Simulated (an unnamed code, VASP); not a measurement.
## Cross-check of CoSi2 between VASP and the unnamed code

One calculation is typed for both programs; each brings its own data sets. How far apart do they land? The cell is taken from a series of runs on this material, whose earlier steps may have relaxed, scaled, displaced or heated it; both programs get it as it stands.

Calculated with the unnamed code; plane waves, with VASP 6.6.1 beside it; PBEsol.

### Step 1. Starting point

The structure is tetragonal, space group I4/mmm (No. 139). Conventional cell: a = 3.719 Å, b = 3.719 Å, c = 5.380 Å, α = 90.00°, β = 90.00°, γ = 90.00°. Si has 4 Co at 2.29 Å nearest. Nearest to Co lie 8 Si at 2.29 Å. Farther neighbours are not listed.

Structure file:

```xyz
3
Lattice="0.0000 2.6297 2.6901 2.6297 0.0000 2.6901 2.6297 2.6297 0.0000" Properties=species:S:1:pos:R:3 pbc="T T T"
Si    1.3149    1.3149    1.3450
Si    3.9446    3.9446    4.0351
Co    0.0000    0.0000    0.0000
```

### Step 2. VASP: zone-centre phonons, PBEsol

Second derivatives magnify differences that forces hide, and they need a tight electronic threshold.

Lines of VASP's logs that name or quote its potential files are left out.

Contents of INCAR:

```
SYSTEM = CoSi2
PREC = Accurate
ENCUT = 600
EDIFF = 1E-08
NELM = 120
ISMEAR = 1
SIGMA = 0.2
LREAL = .FALSE.
ALGO = Normal
GGA = PS
NBANDS = 14
LASPH = .TRUE.
LORBIT = 11
LWAVE = .FALSE.
LCHARG = .FALSE.
ISIF = 2
IBRION = 8
GGA_COMPAT = .FALSE.
KPAR = 2
```

Contents of POSCAR:

```
CoSi2
1.0
    0.0000000000      2.6297122736      2.6900931705
    2.6297122736      0.0000000000      2.6900931705
    2.6297122736      2.6297122736      0.0000000000
Si Co
2 1
Direct
    0.2500000000      0.2500000000      0.2500000000
    0.7500000000      0.7500000000      0.7500000000
    0.0000000000      0.0000000000      0.0000000000
```

Contents of KPOINTS:

```
Automatic mesh
0
Gamma
16 16 16
0 0 0
```

PAW data sets: Si and Co (PBE family, release 64).

Run with:

```console
> mpirun -np 2 vasp_std
```

Numbers of over 12 decimals in the logs are rounded to 6 here.

The program printed:

```text
[banner, memory and clock lines left out]
running    2 mpi-ranks, on    1 nodes
 distrk:  each k-point on    1 cores,    2 groups
 distr:  one band on    1 cores,    1 groups

 POSCAR found type information on POSCAR SiCo
 POSCAR found :  2 types and       3 ions
|                                                                             |
|               ----> ADVICE to this user running VASP <----                  |
|                                                                             |
|     You enforced a specific xc type in the INCAR file but a different       |
|     [... a line on the potential file left out ...]
|     I HOPE YOU KNOW WHAT YOU ARE DOING!                                     |
|                                                                             |

 LDA part: xc-table for (Slater+PW92), standard interpolation
 POSCAR, INCAR and KPOINTS ok, starting setup
 FFT: planning ... GRIDC
 FFT: planning ... GRID_SOFT
 FFT: planning ... GRID
 WAVECAR not read
 entering main loop
       N       E                     dE             d eps       ncg     rms          rms(c)
DAV:   1     0.701279786248E+02    0.70128E+02   -0.76706E+03  9820   0.131E+03
DAV:   2    -0.184079275508E+02   -0.88536E+02   -0.80514E+02 10198   0.241E+02
DAV:   3    -0.225261452096E+02   -0.41182E+01   -0.39901E+01 12912   0.582E+01
DAV:   4    -0.226072258976E+02   -0.81081E-01   -0.80954E-01 11698   0.766E+00
DAV:   5    -0.226096513760E+02   -0.24255E-02   -0.24253E-02 13326   0.141E+00    0.155E+01
DAV:   6    -0.261264462519E+02   -0.35168E+01   -0.32490E+01 11216   0.123E+02    0.176E+01
DAV:   7    -0.210127390758E+02    0.51137E+01   -0.14021E+01 12540   0.960E+01    0.360E+00
DAV:   8    -0.210150141809E+02   -0.22751E-02   -0.96024E-01 12036   0.711E+00    0.192E+00
DAV:   9    -0.209765456328E+02    0.38469E-01   -0.97909E-02 12214   0.630E+00    0.461E-01
DAV:  10    -0.209761137960E+02    0.43184E-03   -0.69604E-03 14708   0.121E+00    0.108E-01
DAV:  11    -0.209759600678E+02    0.15373E-03   -0.60830E-04 14100   0.474E-01    0.401E-02
DAV:  12    -0.209759702723E+02   -0.10204E-04   -0.35902E-05 11578   0.496E-02    0.204E-02
DAV:  13    -0.209759687278E+02    0.15444E-05   -0.32946E-06 14640   0.250E-02    0.564E-03
DAV:  14    -0.209759687300E+02   -0.22210E-08   -0.84382E-07 15314   0.131E-02    0.273E-03
DAV:  15    -0.209759688187E+02   -0.88692E-07   -0.12549E-07 14862   0.655E-03    0.740E-04
DAV:  16    -0.209759688347E+02   -0.16004E-07   -0.10213E-08  7454   0.125E-03    0.264E-04
DAV:  17    -0.209759688299E+02    0.48481E-08   -0.37861E-09  6518   0.681E-04
   1 F= -.20975969E+02 E0= -.20976198E+02  d E =0.687183E-03
 Linear response reoptimize wavefunctions to high precision
DAV:   1    -0.209759688318E+02   -0.18604E-08   -0.75961E-10  7550   0.402E-04
DAV:   2    -0.209759688318E+02   -0.18190E-11   -0.19312E-10  6296   0.129E-04
 Linear response DOF=           4
 Linear response progress:
  Degree of freedom:   1/  4
       N       E                     dE             d eps       ncg     rms          rms(c)
RMM:   1    -0.206433885926E-01   -0.20643E-01    0.29714E-02 77137   0.131E+00
RMM:   2    -0.179961684126E-01    0.26472E-02   -0.11639E-03 43372   0.583E-01    0.104E-01
RMM:   3    -0.181858758255E-01   -0.18971E-03   -0.53560E-04 51166   0.178E-01    0.550E-02
RMM:   4    -0.183993330297E-01   -0.21346E-03   -0.93270E-05 47796   0.750E-02    0.887E-03
RMM:   5    -0.183873616260E-01    0.11971E-04   -0.84037E-06 53269   0.225E-02    0.551E-03
RMM:   6    -0.183645048628E-01    0.22857E-04   -0.15742E-06 52968   0.914E-03    0.150E-03
RMM:   7    -0.183727108669E-01   -0.82060E-05   -0.87865E-08 48042   0.436E-03    0.830E-04
RMM:   8    -0.183776044636E-01   -0.48936E-05   -0.85008E-08 51626   0.235E-03    0.443E-04
RMM:   9    -0.183759956938E-01    0.16088E-05   -0.61028E-09 54027   0.763E-04    0.904E-05
RMM:  10    -0.183761035693E-01   -0.10788E-06    0.68043E-09 56825   0.226E-04    0.239E-05
RMM:  11    -0.183761205388E-01   -0.16970E-07    0.57210E-09 55948   0.725E-05    0.115E-05
RMM:  12    -0.183761085569E-01    0.11982E-07    0.55122E-09 59550   0.301E-05    0.415E-06
RMM:  13    -0.183760841706E-01    0.24386E-07    0.66840E-09 54784   0.163E-05    0.940E-07
RMM:  14    -0.183760871817E-01   -0.30111E-08    0.66600E-09 53238   0.105E-05    0.342E-07
 first order change of Fermi-energy  -0.17025E-04
 force on displaced ion       1 direction 1 :  -9.848   0.000  -0.000
 Linear response progress:
  Degree of freedom:   2/  4
       N       E                     dE             d eps       ncg     rms          rms(c)
RMM:   1    -0.206368392253E-01   -0.20637E-01    0.25927E-02 42567   0.132E+00
RMM:   2    -0.179096132229E-01    0.27272E-02   -0.10583E-03 24677   0.585E-01    0.100E-01
RMM:   3    -0.181101877293E-01   -0.20057E-03   -0.53302E-04 28834   0.178E-01    0.536E-02
RMM:   4    -0.183208239687E-01   -0.21064E-03   -0.92493E-05 26794   0.751E-02    0.865E-03
RMM:   5    -0.183083760127E-01    0.12448E-04   -0.81622E-06 29855   0.227E-02    0.565E-03
RMM:   6    -0.182874146416E-01    0.20961E-04   -0.18877E-06 25701   0.141E-02    0.480E-03
RMM:   7    -0.182870598585E-01    0.35478E-06   -0.36150E-07 24246   0.974E-03    0.842E-04
RMM:   8    -0.182959168815E-01   -0.88570E-05   -0.15736E-07 29110   0.293E-03    0.444E-04
RMM:   9    -0.182953819490E-01    0.53493E-06   -0.25371E-08 30933   0.974E-04    0.147E-04
RMM:  10    -0.182951019011E-01    0.28005E-06    0.28228E-09 28862   0.441E-04    0.470E-05
RMM:  11    -0.182951826785E-01   -0.80777E-07   -0.24243E-09 32055   0.155E-04    0.161E-05
RMM:  12    -0.182951711628E-01    0.11516E-07   -0.48038E-10 31929   0.436E-05    0.481E-06
RMM:  13    -0.182951582541E-01    0.12909E-07   -0.19270E-09 32432   0.208E-05    0.194E-06
RMM:  14    -0.182951569372E-01    0.13169E-08    0.14626E-10 30855   0.123E-05    0.478E-07
 first order change of Fermi-energy  -0.12005E-03
 force on displaced ion       1 direction 3 :   0.000   0.000  -8.853
 Linear response progress:
  Degree of freedom:   3/  4
       N       E                     dE             d eps       ncg     rms          rms(c)
RMM:   1    -0.175900613401E+00   -0.17590E+00   -0.13197E-01 28272   0.268E+00
RMM:   2    -0.172476283297E+00    0.34243E-02   -0.29768E-03 24740   0.730E-01    0.194E-01
RMM:   3    -0.172405114314E+00    0.71169E-04   -0.55789E-04 27211   0.178E-01    0.113E-01
RMM:   4    -0.173027020762E+00   -0.62191E-03   -0.36570E-04 28903   0.135E-01    0.911E-03
RMM:   5    -0.172997240541E+00    0.29780E-04   -0.15900E-05 29190   0.346E-02    0.497E-03
RMM:   6    -0.172984999600E+00    0.12241E-04   -0.11604E-06 28189   0.107E-02    0.381E-03
RMM:   7    -0.172970683562E+00    0.14316E-04   -0.34637E-07 25135   0.732E-03    0.998E-04
RMM:   8    -0.172959435794E+00    0.11248E-04   -0.98305E-08 30137   0.219E-03    0.420E-04
RMM:   9    -0.172955303109E+00    0.41327E-05   -0.11667E-08 26443   0.112E-03    0.219E-04
RMM:  10    -0.172955067813E+00    0.23530E-06   -0.31241E-09 26171   0.519E-04    0.427E-05
RMM:  11    -0.172955005025E+00    0.62788E-07   -0.17234E-09 30072   0.220E-04    0.235E-05
RMM:  12    -0.172954984546E+00    0.20479E-07   -0.11179E-09 30990   0.824E-05    0.801E-06
RMM:  13    -0.172954914261E+00    0.70285E-07   -0.10522E-09 33035   0.339E-05    0.123E-06
RMM:  14    -0.172954927237E+00   -0.12977E-07   -0.12484E-09 31795   0.191E-05    0.823E-07
RMM:  15    -0.172954922909E+00    0.43279E-08   -0.97738E-10 29666   0.166E-05    0.279E-07
 first order change of Fermi-energy   0.13080E-03
 force on displaced ion       3 direction 1 : -12.988   0.000   0.000
 Linear response progress:
  Degree of freedom:   4/  4
       N       E                     dE             d eps       ncg     rms          rms(c)
RMM:   1    -0.176133745987E+00   -0.17613E+00   -0.13401E-01 15948   0.268E+00
RMM:   2    -0.172402542262E+00    0.37312E-02   -0.30747E-03 13856   0.743E-01    0.195E-01
RMM:   3    -0.172323027514E+00    0.79515E-04   -0.59286E-04 15275   0.183E-01    0.114E-01
RMM:   4    -0.172920155284E+00   -0.59713E-03   -0.36217E-04 16236   0.134E-01    0.995E-03
RMM:   5    -0.172898500193E+00    0.21655E-04   -0.17284E-05 16300   0.352E-02    0.484E-03
RMM:   6    -0.172883245765E+00    0.15254E-04   -0.12315E-06 16639   0.859E-03    0.158E-03
RMM:   7    -0.172864806178E+00    0.18440E-04   -0.10664E-07 16599   0.246E-03    0.477E-04
RMM:   8    -0.172861781894E+00    0.30243E-05   -0.70215E-09 15058   0.907E-04    0.259E-04
RMM:   9    -0.172861002104E+00    0.77979E-06   -0.46571E-09 14525   0.554E-04    0.721E-05
RMM:  10    -0.172859963957E+00    0.10381E-05   -0.29601E-09 17471   0.175E-04    0.288E-05
RMM:  11    -0.172860011938E+00   -0.47981E-07   -0.24461E-09 16216   0.101E-04    0.725E-06
RMM:  12    -0.172860057929E+00   -0.45991E-07   -0.20690E-09 17377   0.462E-05    0.312E-06
RMM:  13    -0.172860041023E+00    0.16906E-07   -0.19481E-09 18724   0.235E-05    0.731E-07
RMM:  14    -0.172860040333E+00    0.69016E-09   -0.50456E-09 15558   0.163E-05    0.294E-07
 first order change of Fermi-energy  -0.22084E-04
 force on displaced ion       3 direction 3 :   0.000   0.000 -12.964
 Linear response finished
```

Hardware: 2 MPI ranks of AMD EPYC 7R43 (Zen 3), shared host.

OUTCAR, selected parts (step 2):

```text
ion  position               nearest neighbor table
   1  0.250  0.250  0.250-   3 2.29   3 2.29   3 2.29   3 2.29   2 2.63   2 2.63   2 2.63   2 2.63
                             2 2.69   2 2.69
   2  0.750  0.750  0.750-   3 2.29   3 2.29   3 2.29   3 2.29   1 2.63   1 2.63   1 2.63   1 2.63
                             1 2.69   1 2.69
   3  0.000  0.000  0.000-   2 2.29   2 2.29   2 2.29   1 2.29   2 2.29   1 2.29   1 2.29   1 2.29

  LATTYP: Found a body centered tetragonal cell.
 ALAT       =     3.7189747625
 C/A-ratio  =     1.4466853594

 Subroutine GETGRP returns: Found 16 space group operations
 (whereof 16 operations were pure point group operations)

The static configuration has the point symmetry D_4h.

 Found    349 irreducible k-points:

   k-points           NKPTS =    349   k-points in BZ     NKDIM =    349   number of bands    NBANDS=     14

   dimension x,y,z NGX =    30 NGY =   30 NGZ =   30
   dimension x,y,z NGXF=    60 NGYF=   60 NGZF=   60

   ENCUT  =  600.0 eV  44.10 Ry    6.64 a.u.   7.51  7.51  7.43*2*pi/ulx,y,z

   NELECT =      17.0000    total number of electrons

 k-points in reciprocal lattice and weights: Automatic mesh
   0.00000000  0.00000000  0.00000000       0.000
   0.06250000 -0.00000000  0.00000000       0.002
   0.12500000 -0.00000000  0.00000000       0.002
   0.18750000 -0.00000000  0.00000000       0.002
   0.25000000 -0.00000000  0.00000000       0.002
   0.31250000 -0.00000000  0.00000000       0.002
   0.37500000 -0.00000000  0.00000000       0.002
   0.43750000 -0.00000000  0.00000000       0.002
   0.50000000 -0.00000000  0.00000000       0.001
[...]
-0.31250000  0.18750000  0.50000000       0.001
  -0.25000000  0.25000000  0.50000000       0.000

 average (electrostatic) potential at core
       1 -78.7254       2 -78.7254       3 -77.6905

  Total        0.5344782      0.5344782      0.0070622      0.0000000      0.0000000     -0.0000000
  in kB       23.0158377     23.0158377      0.3041135      0.0000000      0.0000000     -0.0000000
  external PRESSURE =      15.4452630 kB  Pullay stress =       0.0000000 kB

  energy-cutoff  :      600.00
  volume of cell :       37.21
      direct lattice vectors                 reciprocal lattice vectors
     0.000000000  2.629712274  2.690093170    -0.190134870  0.190134870  0.185867168
     2.629712274  0.000000000  2.690093170     0.190134870 -0.190134870  0.185867168
     2.629712274  2.629712274  0.000000000     0.190134870  0.190134870 -0.185867168

 POSITION                                       TOTAL-FORCE (eV/Angst)
 -----------------------------------------------------------------------------------
      1.31486      1.31486      1.34505         0.000000     -0.000000      0.000000
      3.94457      3.94457      4.03514        -0.000000      0.000000     -0.000000
      0.00000      0.00000      0.00000         0.000000      0.000000      0.000000
 -----------------------------------------------------------------------------------
    total drift:                                0.000000     -0.000000     -0.000000

 Eigenvectors and eigenvalues of the dynamical matrix
 ----------------------------------------------------

   1 f  =   10.717803 THz    67.341940 2PiTHz  357.507416 cm-1    44.325250 meV
             X         Y         Z           dx          dy          dz
      1.314856  1.314856  1.345047    -0.704251    0.063490    0.000000
      3.944568  3.944568  4.035140     0.704251   -0.063490   -0.000000
      0.000000  0.000000  0.000000    -0.000000    0.000000    0.000000

   2 f  =   10.717803 THz    67.341940 2PiTHz  357.507416 cm-1    44.325250 meV
             X         Y         Z           dx          dy          dz
      1.314856  1.314856  1.345047     0.063490    0.704251   -0.000000
      3.944568  3.944568  4.035140    -0.063490   -0.704251    0.000000
      0.000000  0.000000  0.000000     0.000000   -0.000000    0.000000

   3 f  =   10.506805 THz    66.016203 2PiTHz  350.469293 cm-1    43.452635 meV
             X         Y         Z           dx          dy          dz
      1.314856  1.314856  1.345047    -0.505999   -0.000000    0.000000
      3.944568  3.944568  4.035140    -0.505999    0.000000   -0.000000
      0.000000  0.000000  0.000000     0.698520   -0.000000    0.000000

   4 f  =   10.506805 THz    66.016203 2PiTHz  350.469293 cm-1    43.452635 meV
             X         Y         Z           dx          dy          dz
      1.314856  1.314856  1.345047     0.000000   -0.505999    0.000000
      3.944568  3.944568  4.035140     0.000000   -0.505999   -0.000000
      0.000000  0.000000  0.000000    -0.000000    0.698520    0.000000

   5 f  =   10.495836 THz    65.947284 2PiTHz  350.103412 cm-1    43.407271 meV
             X         Y         Z           dx          dy          dz
      1.314856  1.314856  1.345047     0.000000    0.000000    0.505950
      3.944568  3.944568  4.035140     0.000000    0.000000    0.505950
      0.000000  0.000000  0.000000     0.000000    0.000000   -0.698591

   6 f  =    9.883013 THz    62.096800 2PiTHz  329.661820 cm-1    40.872838 meV
             X         Y         Z           dx          dy          dz
      1.314856  1.314856  1.345047     0.000000    0.000000    0.707107
      3.944568  3.944568  4.035140    -0.000000    0.000000   -0.707107
      0.000000  0.000000  0.000000    -0.000000    0.000000    0.000000

   7 f/i=    0.000327 THz     0.002056 2PiTHz    0.010914 cm-1     0.001353 meV
             X         Y         Z           dx          dy          dz
      1.314856  1.314856  1.345047     0.000000    0.000000   -0.493978
      3.944568  3.944568  4.035140     0.000000    0.000000   -0.493978
      0.000000  0.000000  0.000000     0.000000    0.000000   -0.715522

   8 f/i=    0.000711 THz     0.004469 2PiTHz    0.023727 cm-1     0.002942 meV
             X         Y         Z           dx          dy          dz
      1.314856  1.314856  1.345047     0.299802   -0.392535    0.000000
      3.944568  3.944568  4.035140     0.299802   -0.392535   -0.000000
      0.000000  0.000000  0.000000     0.434345   -0.568695    0.000000

   9 f/i=    0.000711 THz     0.004469 2PiTHz    0.023727 cm-1     0.002942 meV
             X         Y         Z           dx          dy          dz
      1.314856  1.314856  1.345047    -0.392535   -0.299802   -0.000000
      3.944568  3.944568  4.035140    -0.392535   -0.299802   -0.000000
      0.000000  0.000000  0.000000    -0.568695   -0.434345    0.000000

 ELASTIC MODULI CONTR FROM IONIC RELAXATION (kBar)
 Direction    XX          YY          ZZ          XY          YZ          ZX
 --------------------------------------------------------------------------------
 XX           0.0000      0.0000      0.0000      0.0000      0.0000      0.0000
 YY           0.0000      0.0000      0.0000      0.0000      0.0000      0.0000
 ZZ           0.0000      0.0000      0.0000      0.0000      0.0000      0.0000
 XY           0.0000      0.0000      0.0000   -747.3111     -0.0000     -0.0000
 YZ           0.0000      0.0000      0.0000     -0.0000   -586.8382     -0.0000
 ZX           0.0000      0.0000      0.0000     -0.0000     -0.0000   -572.0068
 --------------------------------------------------------------------------------
```

This run has no spin polarisation, so a moment on Co, if there is one, isn't seen. Its electron count is odd, so without a moment it is a metal by construction.

(Part 1 of 2 ends here.)

[Lines on the potential files, build, host, timing and source positions are cut from VASP's logs without a mark.]

[Logs are printed without paths, hosts, clocks, repeated set-up lines and the standing remarks that a program may print on its own settings, such as how far it seeks lower states.]

[Hosts, paths, dates, database ids (printed as entryN), source tags and the programs' standing remarks are cut or masked in the printed files.]

[VASP runs that did not converge can be left out without a line of their own.]
